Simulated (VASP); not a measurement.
# YIn (Pm-3m) in VASP: single point with LDA

Aim: the single point of YIn with LDA.

All numbers are computed with VASP 6.6.1; they aren't measurements. Logs are shortened: lines on timing, memory, paths and dates and some standing lists are left out, and cuts for length are marked.

## 1. The cell of the first run

It takes space group Pm-3m (No. 221, cubic). The conventional cell has a = 3.986 Å, b = 3.986 Å, c = 3.986 Å, α = 90.00°, β = 90.00°, γ = 90.00°. Around Y (site symmetry m-3m) lie 8 In at 3.45 Å. In (site symmetry m-3m) is surrounded by 8 Y at 3.45 Å.

## 2. Single point, LDA (functional LDA, strained and moved within the space group)

File INCAR:

```
PREC = Accurate
ENCUT = 520
EDIFF = 1E-6
ISMEAR = 0
SIGMA = 0.1
LREAL = False
LASPH = True
NELM = 100
ALGO = Normal
ISIF = 2
LWAVE = False
LCHARG = False
NBANDS = 19
```

File KPOINTS:

```
regular mesh
0
Gamma
  12 12 12
```

File POSCAR:

```
YIn
1.0
    3.9864411000      0.0000000000      0.0000000000
    0.0000000000      3.9864411000      0.0000000000
    0.0000000000      0.0000000000      3.9864411000
Y In
1 1
Direct
    0.5000000000      0.5000000000      0.5000000000
    0.0000000000      0.0000000000      0.0000000000
```

Potentials or basis: VASP PAW LDA potentials, release 64 (Y_sv, In_d).

Command:

```sh
cat potpaw_LDA.64/Y_sv/POTCAR potpaw_LDA.64/In_d/POTCAR > POTCAR
mpirun -np 1 vasp_std > vasp.out
```

OUTCAR:

```text
PREC = Accurate
   ENCUT = 520
   EDIFF = 1E-6
   ISMEAR = 0
   LREAL = False
   LASPH = True
   NELM = 100
   ISIF = 2

 ion  position               nearest neighbor table
   1  0.500  0.500  0.500-   2 3.45   2 3.45   2 3.45   2 3.45   2 3.45   2 3.45   2 3.45   2 3.45

   2  0.000  0.000  0.000-   1 3.45   1 3.45   1 3.45   1 3.45   1 3.45   1 3.45   1 3.45   1 3.45

  LATTYP: Found a simple cubic cell.
 ALAT       =     3.9864411000

  Lattice vectors:

 A1 = (   3.9864411000,   0.0000000000,   0.0000000000)
 A2 = (   0.0000000000,   3.9864411000,   0.0000000000)
 A3 = (   0.0000000000,   0.0000000000,   3.9864411000)

Analysis of symmetry for initial positions (statically):
=====================================================================
 Subroutine PRICEL returns:
 Original cell was already a primitive cell.

 Routine SETGRP: Setting up the symmetry group for a
 simple cubic supercell.

 Subroutine GETGRP returns: Found 48 space group operations
 (whereof 48 operations were pure point group operations)
 out of a pool of 48 trial point group operations.

The static configuration has the point symmetry O_h .

Analysis of symmetry for dynamics (positions and initial velocities):
=====================================================================
 Subroutine PRICEL returns:
 Original cell was already a primitive cell.

 Routine SETGRP: Setting up the symmetry group for a
 simple cubic supercell.

 Subroutine GETGRP returns: Found 48 space group operations
 (whereof 48 operations were pure point group operations)
 out of a pool of 48 trial point group operations.

The dynamic configuration has the point symmetry O_h .

 Subroutine INISYM returns: Found 48 space group operations
 (whereof 48 operations are pure point group operations),
 and found     1 'primitive' translations

----------------------------------------------------------------------------------------

                                     Primitive cell

  volume of cell :      63.3514

  direct lattice vectors                    reciprocal lattice vectors
     3.986441100  0.000000000  0.000000000     0.250850314  0.000000000  0.000000000
     0.000000000  3.986441100  0.000000000     0.000000000  0.250850314  0.000000000
     0.000000000  0.000000000  3.986441100     0.000000000  0.000000000  0.250850314

  length of vectors
     3.986441100  3.986441100  3.986441100     0.250850314  0.250850314  0.250850314

  position of ions in fractional coordinates (direct lattice)
     0.500000000  0.500000000  0.500000000
     0.000000000  0.000000000  0.000000000

[... 72 lines left out ...]
   LSORBIT =      F    spin-orbit coupling
   LASPH  =      T    aspherical Exc in radial PAW
   ENCUT  =  520.0 eV  38.22 Ry    6.18 a.u.   7.41  7.41  7.41*2*pi/ulx,y,z
   NELM   =    100;   NELMIN=  2; NELMDL= -5     # of ELM steps
   EDIFF  = 0.1E-05   stopping-criterion for ELM
   LREAL  =      F    real-space projection
   EDIFFG = 0.1E-04   stopping-criterion for IOM
   NSW    =      0    number of steps for IOM
   IBRION =     -1    ionic relax: 0-MD 1-quasi-New 2-CG
   NFREE  =      0    steps in history (QN), initial steepest desc. (CG)
   ISIF   =      2    stress and relaxation
   ISYM   =      2    0-nonsym 1-usesym 2-fastsym
   POTIM  = 0.5000    time-step for ionic-motion
   TEBEG  =    0.0;   TEEND  =   0.0 temperature during run
   PSTRESS=    0.0 pullay stress
   NELECT =      24.0000    total number of electrons
   NUPDOWN=      -1.0000    fix difference up-down
   EMIN   =  10.00;   EMAX   =-10.00  energy-range for DOS
   EFERMI =   0.00;   METHOD = LEGACY
   ISMEAR =     0;   SIGMA  =   0.10  broadening in eV -4-tet -1-fermi 0-gaus
   EFERMI_NEDOS =   21; number of points for ismear=-14 and -15
   IALGO  =     38    algorithm
   IMIX   =      4    mixing-type and parameters
     AMIX     =   0.40;   BMIX     =  1.00
     AMIX_MAG =   1.60;   BMIX_MAG =  1.00
  volume/ion in A,a.u.               =      31.68       213.76
  Fermi-wavevector in a.u.,A,eV,Ry     =   1.184568  2.238508 19.091704  1.403201
  Thomas-Fermi vector in A             =   2.320779
   LORBIT       =      0    0 simple, 1 ext, 2 COOP (PROOUT), +10 PAW based schemes
   GGA     = CA    functional components
   LHFCALC =     F    Hartree Fock is set to
   AEXX    =    0.0000 exact exchange contribution
   IVDW    =     0    specifies the selected vdW correction
   LEPSILON=     F    determine dielectric tensor
   LRPA    =     F    only Hartree local field effects (RPA)
 non-spin polarized calculation
 Gauss-broadening in eV      SIGMA  =   0.10
  energy-cutoff  :      520.00
  volume of cell :       63.35
 maximum number of plane-waves:      1743
 NGX is ok and might be reduce to    30
   NGX = 15   NGY = 15   NGZ = 15

 number of electron      24.0000016 magnetization

 Free energy of the ion-electron system (eV)
  ---------------------------------------------------
  ext. energy  EPLUGINS =         0.00000000
  ---------------------------------------------------
  free energy    TOTEN  =       -10.78724361 eV

  energy without entropy =      -10.77780421  energy(sigma->0) =      -10.78252391

 E-fermi :   4.3819     XC(G=0):  -9.7392

 val. band max:        4.3789550277   @ k =   0.5000   0.1667   0.0833
 cond. band min:       4.3921422616   @ k =   0.3333   0.3333   0.2500
 fundamental gap:      0.0131872339
 Fermi energy:         4.3818999978

 k-point     1 :       0.0000    0.0000    0.0000
  band No.  band energies     occupation
      1     -38.9008      2.00000
      2     -18.9187      2.00000
      3     -18.9187      2.00000
      4     -18.9187      2.00000
      5      -9.7971      2.00000
      6      -9.7971      2.00000
[... 505 lines left out ...]
      6      -9.7764      2.00000
[... 11 lines left out ...]
     18       9.1560      0.00000
     19       9.7924      0.00000

 [... further k-points ...]
[... 5 lines left out ...]
  --------------------------------------------------------------------------------------
  -------------------------------------------------------------------------------------
  Total       -4.0090864     -4.0090864     -4.0090864      0.0000000     -0.0000000      0.0000000
  in kB     -101.3911259   -101.3911259   -101.3911259      0.0000000     -0.0000000      0.0000000
  external PRESSURE =    -101.3911259 kB  Pullay stress =       0.0000000 kB

 VOLUME and BASIS-vectors are now :
 -----------------------------------------------------------------------------
  energy-cutoff  :      520.00
  volume of cell :       63.35
      direct lattice vectors                 reciprocal lattice vectors
     3.986441100  0.000000000  0.000000000     0.250850314  0.000000000  0.000000000
     0.000000000  3.986441100  0.000000000     0.000000000  0.250850314  0.000000000
     0.000000000  0.000000000  3.986441100     0.000000000  0.000000000  0.250850314

 POSITION                                       TOTAL-FORCE (eV/Angst)
 -----------------------------------------------------------------------------------
      1.99322      1.99322      1.99322         0.000000      0.000000      0.000000
      0.00000      0.00000      0.00000         0.000000      0.000000      0.000000
 -----------------------------------------------------------------------------------
    total drift:                                0.000000      0.000000     -0.000000

  FREE ENERGIE OF THE ION-ELECTRON SYSTEM (eV)
  ---------------------------------------------------
  free  energy   TOTEN  =       -10.7872436091 eV

  energy  without entropy=      -10.7778042086  energy(sigma->0) =      -10.78252391
```

stdout:

```text
POSCAR found type information on POSCAR Y In
 POSCAR found :  2 types and       2 ions
 scaLAPACK will be used
 LDA part: xc-table for (Slater(with rela. corr.)+CA(PZ))
 , standard interpolation
 POSCAR, INCAR and KPOINTS ok, starting setup
 FFT: planning ... GRIDC
 FFT: planning ... GRID_SOFT
 FFT: planning ... GRID
 WAVECAR not read
 entering main loop
```

Wall time 31 s (1 thread of Intel Xeon 6975P-C (Granite Rapids), shared host); peak memory 0.24 GiB.

Results:

```
Free energy            : -10.7872 eV
Pressure               : -10.1 GPa
Band gap on the k mesh : none (metal or under the smearing width)
```

Levels at points of the mesh, in eV from the Fermi level:
```tsv
k point	band 9	band 10	band 11	band 12	band 13	band 14	band 15	band 16
(0.00, 0.00, 0.00)	-14.14	-7.29	-0.16	-0.16	2.52	2.52	2.52	2.79
(0.50, 0.00, 0.00)	-14.10	-5.45	-3.60	0.22	0.59	0.59	2.85	3.62
(0.50, 0.50, 0.00)	-14.06	-4.88	-1.30	-1.30	-0.45	1.79	1.79	3.52
(0.50, 0.50, 0.50)	-14.06	-2.95	-1.97	-1.97	-1.97	3.10	3.10	3.10
```
